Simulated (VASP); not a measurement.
# GaN (P2_1) in VASP: notebook

Runs on GaN. Level: PBE. Tasks: single point.

All numbers are computed with VASP 6.6.1; they aren't measurements. Logs are shortened: lines on timing, memory, paths and dates and some standing lists are left out, and cuts for length are marked.

### 1 The cell of the first run

The typed cell holds 4 atoms: a = 3.025 Å, b = 3.208 Å, c = 5.322 Å, α = 90.00°, β = 90.00°, γ = 118.13°.

### 2 Single point, PBE (uniaxial strain along a: -6.0 %)

The input, INCAR:

```
SYSTEM = GaN
PREC = Accurate ; ENCUT = 520
EDIFF = 1E-6 ; ISMEAR = 0
SIGMA = 0.02 ; LREAL = .FALSE.
LASPH = .TRUE. ; NELM = 80
ALGO = Normal ; ISIF = 2
LWAVE = .FALSE. ; LCHARG = .FALSE.
GGA = PE ; NBANDS = 26
```

The input, KPOINTS:

```
Automatic mesh
0
G
  12 12 6
  0 0 0
```

The input, POSCAR:

```
GaN
1.0
    3.0252685691      0.0000000000      0.0000000000
   -1.5126342845      2.8289987506      0.0000000000
    0.0000000000      0.0000000000      5.3218159618
Ga N
2 2
Direct
    0.6650288088      0.3301676547      0.5008229765
    0.3349711912      0.6698323453      1.0008229765
    0.6615041568      0.3234641208      0.8741770235
    0.3384958432      0.6765358792      0.3741770235
```

Potentials or basis: VASP PAW PBE potentials, release 64 (Ga_d, N).

Started as:

```console
cat potpaw_PBE.64/Ga_d/POTCAR potpaw_PBE.64/N/POTCAR > POTCAR
mpirun -np 1 vasp_std > vasp.out
```

OUTCAR:

```text
SYSTEM = GaN
   PREC = Accurate
   ENCUT = 520
   EDIFF = 1E-6
   ISMEAR = 0
   LREAL = .FALSE.
   LASPH = .TRUE.
   NELM = 80
   ISIF = 2
   GGA = PE

 ion  position               nearest neighbor table
   1  0.665  0.330  0.501-   4 1.92   4 1.92   4 1.97   3 1.99
   2  0.335  0.670  0.001-   3 1.92   3 1.92   3 1.97   4 1.99
   3  0.662  0.323  0.874-   2 1.92   2 1.92   2 1.97   1 1.99
   4  0.338  0.677  0.374-   1 1.92   1 1.92   1 1.97   2 1.99

  LATTYP: Found a base centered orthorhombic cell.
 ALAT       =     3.0252685691
 B/A-ratio  =     1.8702463507
 C/A-ratio  =     1.7591218235

  Lattice vectors:

 A1 = (   1.5126342845,  -2.8289987506,   0.0000000000)
 A2 = (   1.5126342846,   2.8289987506,   0.0000000000)
 A3 = (   0.0000000000,   0.0000000000,   5.3218159618)

Analysis of symmetry for initial positions (statically):
=====================================================================
 Subroutine PRICEL returns:
 Original cell was already a primitive cell.

 Routine SETGRP: Setting up the symmetry group for a
 base centered orthorhombic supercell.

 Subroutine GETGRP returns: Found  2 space group operations
 (whereof  1 operations were pure point group operations)
 out of a pool of  8 trial point group operations.

The static configuration has the point symmetry C_1 .
 The point group associated with its full space group is C_2 .

Analysis of symmetry for dynamics (positions and initial velocities):
=====================================================================
 Subroutine PRICEL returns:
 Original cell was already a primitive cell.

 Routine SETGRP: Setting up the symmetry group for a
 base centered orthorhombic supercell.

 Subroutine GETGRP returns: Found  2 space group operations
 (whereof  1 operations were pure point group operations)
 out of a pool of  8 trial point group operations.

The dynamic configuration has the point symmetry C_1 .
 The point group associated with its full space group is C_2 .

 Subroutine INISYM returns: Found  2 space group operations
 (whereof  1 operations are pure point group operations),
 and found     1 'primitive' translations

----------------------------------------------------------------------------------------

                                     Primitive cell

  volume of cell :      45.5467

  direct lattice vectors                    reciprocal lattice vectors
     3.025268569  0.000000000  0.000000000     0.330549165  0.176740976  0.000000000
    -1.512634285  2.828998751  0.000000000     0.000000000  0.353481952  0.000000000
     0.000000000  0.000000000  5.321815962     0.000000000  0.000000000  0.187905784

  length of vectors
     3.025268569  3.208005051  5.321815962     0.374833461  0.353481952  0.187905784

  position of ions in fractional coordinates (direct lattice)
     0.665028809  0.330167655  0.500822976
     0.334971191  0.669832345  0.000822976
     0.661504157  0.323464121  0.874177024
     0.338495843  0.676535879  0.374177024

  ion indices of the primitive-cell ions
   primitive index   ion index
                 1           1
                 2           2
                 3           3
                 4           4

----------------------------------------------------------------------------------------

 KPOINTS: Automatic mesh

Automatic generation of k-mesh.
 Grid dimensions read from file:
 generate k-points for:   12   12    6

 Generating k-lattice:

  Cartesian coordinates                     Fractional coordinates (reciprocal lattice)
     0.027545764  0.014728415  0.000000000     0.083333333  0.000000000  0.000000000
     0.000000000  0.029456829  0.000000000     0.000000000  0.083333333  0.000000000
     0.000000000  0.000000000  0.031317631     0.000000000  0.000000000  0.166666667

  Length of vectors
     0.031236122  0.029456829  0.031317631

  Shift w.r.t. Gamma in fractional coordinates (k-lattice)
     0.000000000  0.000000000  0.000000000

 Subroutine IBZKPT returns following result:
 ===========================================

 Found    296 irreducible k-points:

 Following reciprocal coordinates:
            Coordinates               Weight
  0.000000  0.000000  0.000000      1.000000
  0.083333  0.000000  0.000000      2.000000
  0.083333 -0.083333  0.000000      2.000000
  0.166667  0.000000  0.000000      2.000000
  0.166667 -0.166667  0.000000      2.000000
  0.250000  0.000000  0.000000      2.000000
[... 16 lines left out ...]
  0.416667  0.083333  0.000000      2.000000
  0.416667  0.500000  0.000000      2.000000
 [... further k-points ...]
   k-points           NKPTS =    296   k-points in BZ     NKDIM =    296   number of bands    NBANDS=     26
   number of dos      NEDOS =    301   number of ions     NIONS =      4
   total plane-waves  NPLWV =  23040
   dimension x,y,z NGX =    24 NGY =   24 NGZ =   40
   dimension x,y,z NGXF=    48 NGYF=   48 NGZF=   80
   ions per type =               2   2
   NGX,Y,Z   is equivalent  to a cutoff of  13.19, 12.44, 12.50 a.u.
   NGXF,Y,Z  is equivalent  to a cutoff of  26.38, 24.87, 24.99 a.u.
 SYSTEM =  GaN
   PREC   = accura    normal or accurate (medium, high low for compatibility)
   ISTART =      0    job   : 0-new  1-cont  2-samecut
   ICHARG =      2    charge: 1-file 2-atom 10-const
   ISPIN  =      1    spin polarized calculation?
   LNONCOLLINEAR =      F non collinear calculations
   LSORBIT =      F    spin-orbit coupling
   LASPH  =      T    aspherical Exc in radial PAW
   ENCUT  =  520.0 eV  38.22 Ry    6.18 a.u.   5.62  5.96  9.90*2*pi/ulx,y,z
   NELM   =     80;   NELMIN=  2; NELMDL= -5     # of ELM steps
   EDIFF  = 0.1E-05   stopping-criterion for ELM
   LREAL  =      F    real-space projection
   EDIFFG = 0.1E-04   stopping-criterion for IOM
   NSW    =      0    number of steps for IOM
   IBRION =     -1    ionic relax: 0-MD 1-quasi-New 2-CG
   NFREE  =      0    steps in history (QN), initial steepest desc. (CG)
   ISIF   =      2    stress and relaxation
   ISYM   =      2    0-nonsym 1-usesym 2-fastsym
   POTIM  = 0.5000    time-step for ionic-motion
   TEBEG  =    0.0;   TEEND  =   0.0 temperature during run
   PSTRESS=    0.0 pullay stress
   NELECT =      36.0000    total number of electrons
   NUPDOWN=      -1.0000    fix difference up-down
   EMIN   =  10.00;   EMAX   =-10.00  energy-range for DOS
   EFERMI =   0.00;   METHOD = LEGACY
   ISMEAR =     0;   SIGMA  =   0.02  broadening in eV -4-tet -1-fermi 0-gaus
   EFERMI_NEDOS =   21; number of points for ismear=-14 and -15
   IALGO  =     38    algorithm
   IMIX   =      4    mixing-type and parameters
     AMIX     =   0.40;   BMIX     =  1.00
     AMIX_MAG =   1.60;   BMIX_MAG =  1.00
  volume/ion in A,a.u.               =      11.39        76.84
  Fermi-wavevector in a.u.,A,eV,Ry     =   1.513643  2.860371 31.172518  2.291115
  Thomas-Fermi vector in A             =   2.623407
   LORBIT       =      0    0 simple, 1 ext, 2 COOP (PROOUT), +10 PAW based schemes
   GGA     = PE    functional components
   LHFCALC =     F    Hartree Fock is set to
   AEXX    =    0.0000 exact exchange contribution
   IVDW    =     0    specifies the selected vdW correction
   LEPSILON=     F    determine dielectric tensor
   LRPA    =     F    only Hartree local field effects (RPA)
 non-spin polarized calculation
 Gauss-broadening in eV      SIGMA  =   0.02
  energy-cutoff  :      520.00
  volume of cell :       45.55
 maximum number of plane-waves:      1251
   NGX = 11   NGY = 11   NGZ = 19

 number of electron      36.0000002 magnetization

 Free energy of the ion-electron system (eV)
  ---------------------------------------------------
  ext. energy  EPLUGINS =         0.00000000
  ---------------------------------------------------
  free energy    TOTEN  =       -24.15687387 eV

  energy without entropy =      -24.15687387  energy(sigma->0) =      -24.15687387

 E-fermi :   5.8222     XC(G=0): -11.6935

 val. band max:        5.6687364790   @ k =   0.0000   0.0000   0.0000
 cond. band min:       7.1350052712   @ k =   0.0000   0.0000   0.0000
 fundamental gap:      1.4662687922
 Fermi energy:         5.8221914377

 k-point     1 :       0.0000    0.0000    0.0000
  band No.  band energies     occupation
      1     -10.6510      2.00000
      2      -9.7554      2.00000
      3      -8.1280      2.00000
      4      -8.1252      2.00000
      5      -8.0652      2.00000
      6      -8.0568      2.00000
[... 18 lines left out ...]
     25      17.1054      0.00000
     26      17.7671      0.00000

 k-point     2 :       0.0833    0.0000    0.0000
  band No.  band energies     occupation
      1     -10.5759      2.00000
      2      -9.7327      2.00000
      3      -8.1171      2.00000
      4      -8.1068      2.00000
      5      -8.0560      2.00000
      6      -8.0384      2.00000
[... 18 lines left out ...]
     25      17.1248      0.00000
     26      17.4297      0.00000

 k-point     3 :       0.0833   -0.0833    0.0000
  band No.  band energies     occupation
      1     -10.5758      2.00000
      2      -9.7327      2.00000
      3      -8.1171      2.00000
      4      -8.1067      2.00000
      5      -8.0561      2.00000
      6      -8.0383      2.00000
[... 18 lines left out ...]
     25      17.1367      0.00000
     26      17.4186      0.00000

 k-point     4 :       0.1667    0.0000    0.0000
  band No.  band energies     occupation
      1     -10.3723      2.00000
      2      -9.6775      2.00000
      3      -8.0804      2.00000
      4      -8.0690      2.00000
      5      -8.0234      2.00000
      6      -7.9839      2.00000
[... 18 lines left out ...]
     25      16.8035      0.00000
     26      17.6894      0.00000
[... 496 lines left out ...]
      1      -9.7911      2.00000
      2      -9.5634      2.00000
      3      -8.0413      2.00000
      4      -8.0129      2.00000
      5      -7.9250      2.00000
      6      -7.8860      2.00000
[... 18 lines left out ...]
     25      17.5867      0.00000
     26      18.5794      0.00000

 k-point    23 :       0.4167    0.0833    0.0000
  band No.  band energies     occupation
      1      -9.7042      2.00000
      2      -9.5495      2.00000
      3      -8.0508      2.00000
      4      -8.0123      2.00000
      5      -7.9083      2.00000
      6      -7.8930      2.00000
[... 18 lines left out ...]
     25      17.7737      0.00000
     26      18.5467      0.00000

 k-point    24 :       0.4167    0.5000    0.0000
  band No.  band energies     occupation
      1      -9.7035      2.00000
      2      -9.5494      2.00000
      3      -8.0505      2.00000
      4      -8.0119      2.00000
      5      -7.9080      2.00000
      6      -7.8929      2.00000
[... 18 lines left out ...]
     25      17.7676      0.00000
     26      18.5513      0.00000

 [... further k-points ...]

------------------------ aborting loop because EDIFF is reached ----------------------------------------

  FORCE on cell =-STRESS in cart. coord.  units (eV):
  Direction    XX          YY          ZZ          XY          YZ          ZX
  --------------------------------------------------------------------------------------
  -------------------------------------------------------------------------------------
  Total        5.8328709      0.1409371     -0.7528605     -0.0186880      0.0000000      0.0000000
  in kB      205.1806525      4.9576908    -26.4830850     -0.6573800      0.0000000      0.0000000
  external PRESSURE =      61.2184194 kB  Pullay stress =       0.0000000 kB

 VOLUME and BASIS-vectors are now :
 -----------------------------------------------------------------------------
  energy-cutoff  :      520.00
  volume of cell :       45.55
      direct lattice vectors                 reciprocal lattice vectors
     3.025268569  0.000000000  0.000000000     0.330549165  0.176740976  0.000000000
    -1.512634285  2.828998751  0.000000000     0.000000000  0.353481952  0.000000000
     0.000000000  0.000000000  5.321815962     0.000000000  0.000000000  0.187905784

 POSITION                                       TOTAL-FORCE (eV/Angst)
 -----------------------------------------------------------------------------------
      1.51247      0.93404      2.66529         0.010539     -0.207764      0.176953
      0.00017      1.89495      0.00438        -0.010539      0.207764      0.176953
      1.51194      0.91508      4.65221         0.012130     -0.234154     -0.176953
      0.00069      1.91392      1.99130        -0.012130      0.234154     -0.176953
 -----------------------------------------------------------------------------------
    total drift:                               -0.000001     -0.000000     -0.001353

  FREE ENERGIE OF THE ION-ELECTRON SYSTEM (eV)
  ---------------------------------------------------
  free  energy   TOTEN  =       -24.1568738690 eV

  energy  without entropy=      -24.1568738690  energy(sigma->0) =      -24.15687387
```

Wall time 7.6 min (1 thread of AMD EPYC 7R13, shared host); peak memory 0.36 GiB.

Results:

```yaml
Free_energy: -24.1569 eV
Pressure: 6.1 GPa
Largest_force: 0.294 eV/Å
Band_gap_on_the_k_mesh: 1.47 eV
```

Forces on the atoms (eV/Å):
```
Ga   0.011 -0.208  0.177
Ga  -0.011  0.208  0.177
N    0.012 -0.234 -0.177
N   -0.012  0.234 -0.177
```

Stress tensor (GPa, compression positive):
```
20.52 -0.07  0.00
-0.07  0.50  0.00
 0.00  0.00 -2.65
```

Caveat: the cell differs from its parent crystal (uniaxial strain along a: -6.0 %); the cell stands under pressure.

### 3 Single point, PBE (uniaxial strain along a: +6.0 %)

The input, INCAR:

```
SYSTEM = GaN
PREC = Accurate
ENCUT = 520
EDIFF = 1E-6
ISMEAR = 0
SIGMA = 0.02
LREAL = .False.
LASPH = .True.
NELM = 80
ALGO = Normal
ISIF = 2
LWAVE = .False.
LCHARG = .False.
GGA = PE
NBANDS = 26
```

The input, KPOINTS:

```
regular mesh
0
Gamma
  12 12 6
  0 0 0
```

The input, POSCAR:

```
GaN
1.0
    3.4114730672      0.0000000000      0.0000000000
   -1.7057365336      2.7453830240      0.0000000000
    0.0000000000      0.0000000000      5.1645209087
Ga N
2 2
Direct
    0.6676867772      0.3352779980      0.4976768572
    0.3323132228      0.6647220020      0.9976768572
    0.6719970629      0.3436132594      0.8773231428
    0.3280029371      0.6563867406      0.3773231428
```

Potentials or basis: VASP PAW PBE potentials, release 64 (Ga_d, N).

Started as:

```console
cat potpaw_PBE.64/Ga_d/POTCAR potpaw_PBE.64/N/POTCAR > POTCAR
mpirun -np 1 vasp_std > vasp.out
```

Run time: 8.4 min. Hardware: 1 thread of AMD EPYC 7R13, shared host; peak memory 0.38 GiB.

It converged, with:

```
Free energy            : -24.1922 eV
Pressure               : -4.2 GPa
Largest force          : 0.194 eV/Å
Band gap on the k mesh : 1.41 eV
```

Forces in eV/Å, atoms in the order of the input:
```
Ga  -0.006  0.109 -0.125
Ga   0.006 -0.109 -0.125
N   -0.008  0.147  0.125
N    0.008 -0.147  0.125
```

Stress tensor (GPa, compression positive):
```
-15.15   0.03   0.00
  0.03  -0.05   0.00
  0.00   0.00   2.62
```

Levels at points of the mesh, in eV from the valence-band top:
```
           k point  band 16  band 17  band 18  band 19  band 20  band 21
(0.00, 0.00, 0.00)    -0.28    -0.04     0.00     1.41     3.33     8.72
(0.50, 0.00, 0.00)    -2.55    -2.14    -0.82     4.97     5.35     6.11
(0.50, 0.50, 0.00)    -2.55    -2.14    -0.82     4.97     5.35     6.10
(0.00, 0.50, 0.00)    -3.24    -2.05    -1.34     3.75     4.51     6.05
(0.00, 0.00, 0.50)    -0.87    -0.51    -0.51     3.60     3.60     8.17
(0.50, 0.00, 0.50)    -1.79    -1.69    -1.69     4.31     4.31     7.46
(0.50, 0.50, 0.50)    -1.79    -1.69    -1.69     4.32     4.32     7.45
(0.00, 0.50, 0.50)    -2.38    -1.71    -1.71     3.84     3.84     7.26
```

Caveat: the cell differs from its parent crystal (uniaxial strain along a: +6.0 %); the cell stands under tension.

### 4 Single point, PBE (uniaxial strain along a: +6.0 %, then relaxed in part)

The input, INCAR:

```
SYSTEM = GaN
  PREC = Accurate
  ENCUT = 520
  EDIFF = 1E-6
  ISMEAR = 0
  SIGMA = 0.02
  LREAL = .FALSE.
  LASPH = .TRUE.
  NELM = 100
  ALGO = Normal
  ISIF = 2
  LWAVE = .FALSE.
  LCHARG = .FALSE.
  GGA = PE
  NBANDS = 26
```

The input, KPOINTS:

```
regular mesh
0
G
  12 12 6
  0 0 0
```

The input, POSCAR:

```
GaN
1.0
    3.4114710974      0.0036660593      0.0000000000
   -1.7027852874      2.7340742452      0.0000000000
    0.0000000000      0.0000000000      5.1923108412
Ga N
2 2
Direct
    0.6679652044      0.3358028641      0.4970485067
    0.3320347956      0.6641971359      0.9970485067
    0.6746859144      0.3488400989      0.8779514933
    0.3253140856      0.6511599011      0.3779514933
```

Started as:

```console
cat potpaw_PBE.64/Ga_d/POTCAR potpaw_PBE.64/N/POTCAR > POTCAR
mpirun -np 1 vasp_std > vasp.out
```

Run time: 8.1 min. Hardware: 1 thread of AMD EPYC 7R13, shared host; peak memory 0.38 GiB.

Results (log left out):

```yaml
Free_energy: -24.1975 eV
Pressure: -4.8 GPa
Largest_force: 0.003 eV/Å
Band_gap_on_the_k_mesh: 1.37 eV
```

Forces on the atoms (eV/Å):
```
Ga   0.000 -0.002  0.002
Ga   0.000  0.002  0.002
N    0.000 -0.001 -0.002
N    0.000  0.001 -0.002
```

Stress tensor (GPa, compression positive):
```
-14.48  -0.25   0.00
 -0.25   0.01   0.00
  0.00   0.00   0.19
```

Levels at points of the mesh, in eV from the valence-band top:
```csv
k point,band 16,band 17,band 18,band 19,band 20,band 21
"(0.00, 0.00, 0.00)",-0.33,-0.06,0.00,1.37,3.32,8.73
"(0.50, 0.00, 0.00)",-2.50,-2.17,-0.84,5.03,5.34,6.10
"(0.00, 0.50, 0.00)",-3.27,-1.97,-1.42,3.71,4.40,5.89
"(0.50, 0.50, 0.00)",-2.53,-2.16,-0.86,4.98,5.32,6.09
"(0.00, 0.00, 0.50)",-0.92,-0.48,-0.48,3.58,3.58,8.07
"(0.50, 0.00, 0.50)",-1.79,-1.69,-1.69,4.26,4.26,7.44
"(0.00, 0.50, 0.50)",-2.43,-1.76,-1.76,3.82,3.82,7.13
"(0.50, 0.50, 0.50)",-1.80,-1.70,-1.70,4.25,4.25,7.42
```

Caveat: the cell differs from its parent crystal (uniaxial strain along a: +6.0 %, then relaxed in part); the cell stands under tension.

### 5 Summary

| cell | gap on the mesh (eV) | pressure (GPa) | largest force (eV/Å) |
| --- | --- | --- | --- |
| a = 3.025, b = 3.208, c = 5.322 Å, angles 90.0, 90.0, 118.1°, 4 atoms, atomic positions A | 1.47 | 6.1 | 0.29 |
| a = 3.411, b = 3.232, c = 5.165 Å, angles 90.0, 90.0, 121.9°, 4 atoms, atomic positions B | 1.41 | -4.2 | 0.19 |
| a = 3.411, b = 3.221, c = 5.192 Å, angles 90.0, 90.0, 121.9°, 4 atoms, atomic positions C | 1.37 | -4.8 | - |

Alike in all rows: task single point; level PBE; potentials or basis VASP PAW PBE potentials, release 64 (Ga_d, N); no spin polarisation; k mesh 12 × 12 × 6; cutoff (eV) 520; smearing gaussian 0.02 eV.

Caveats: the cell stands under tension (at least some runs); the cell stands under pressure (at least some runs).

Total energies depend on the potentials used, so only differences within one code and one set of settings carry meaning.
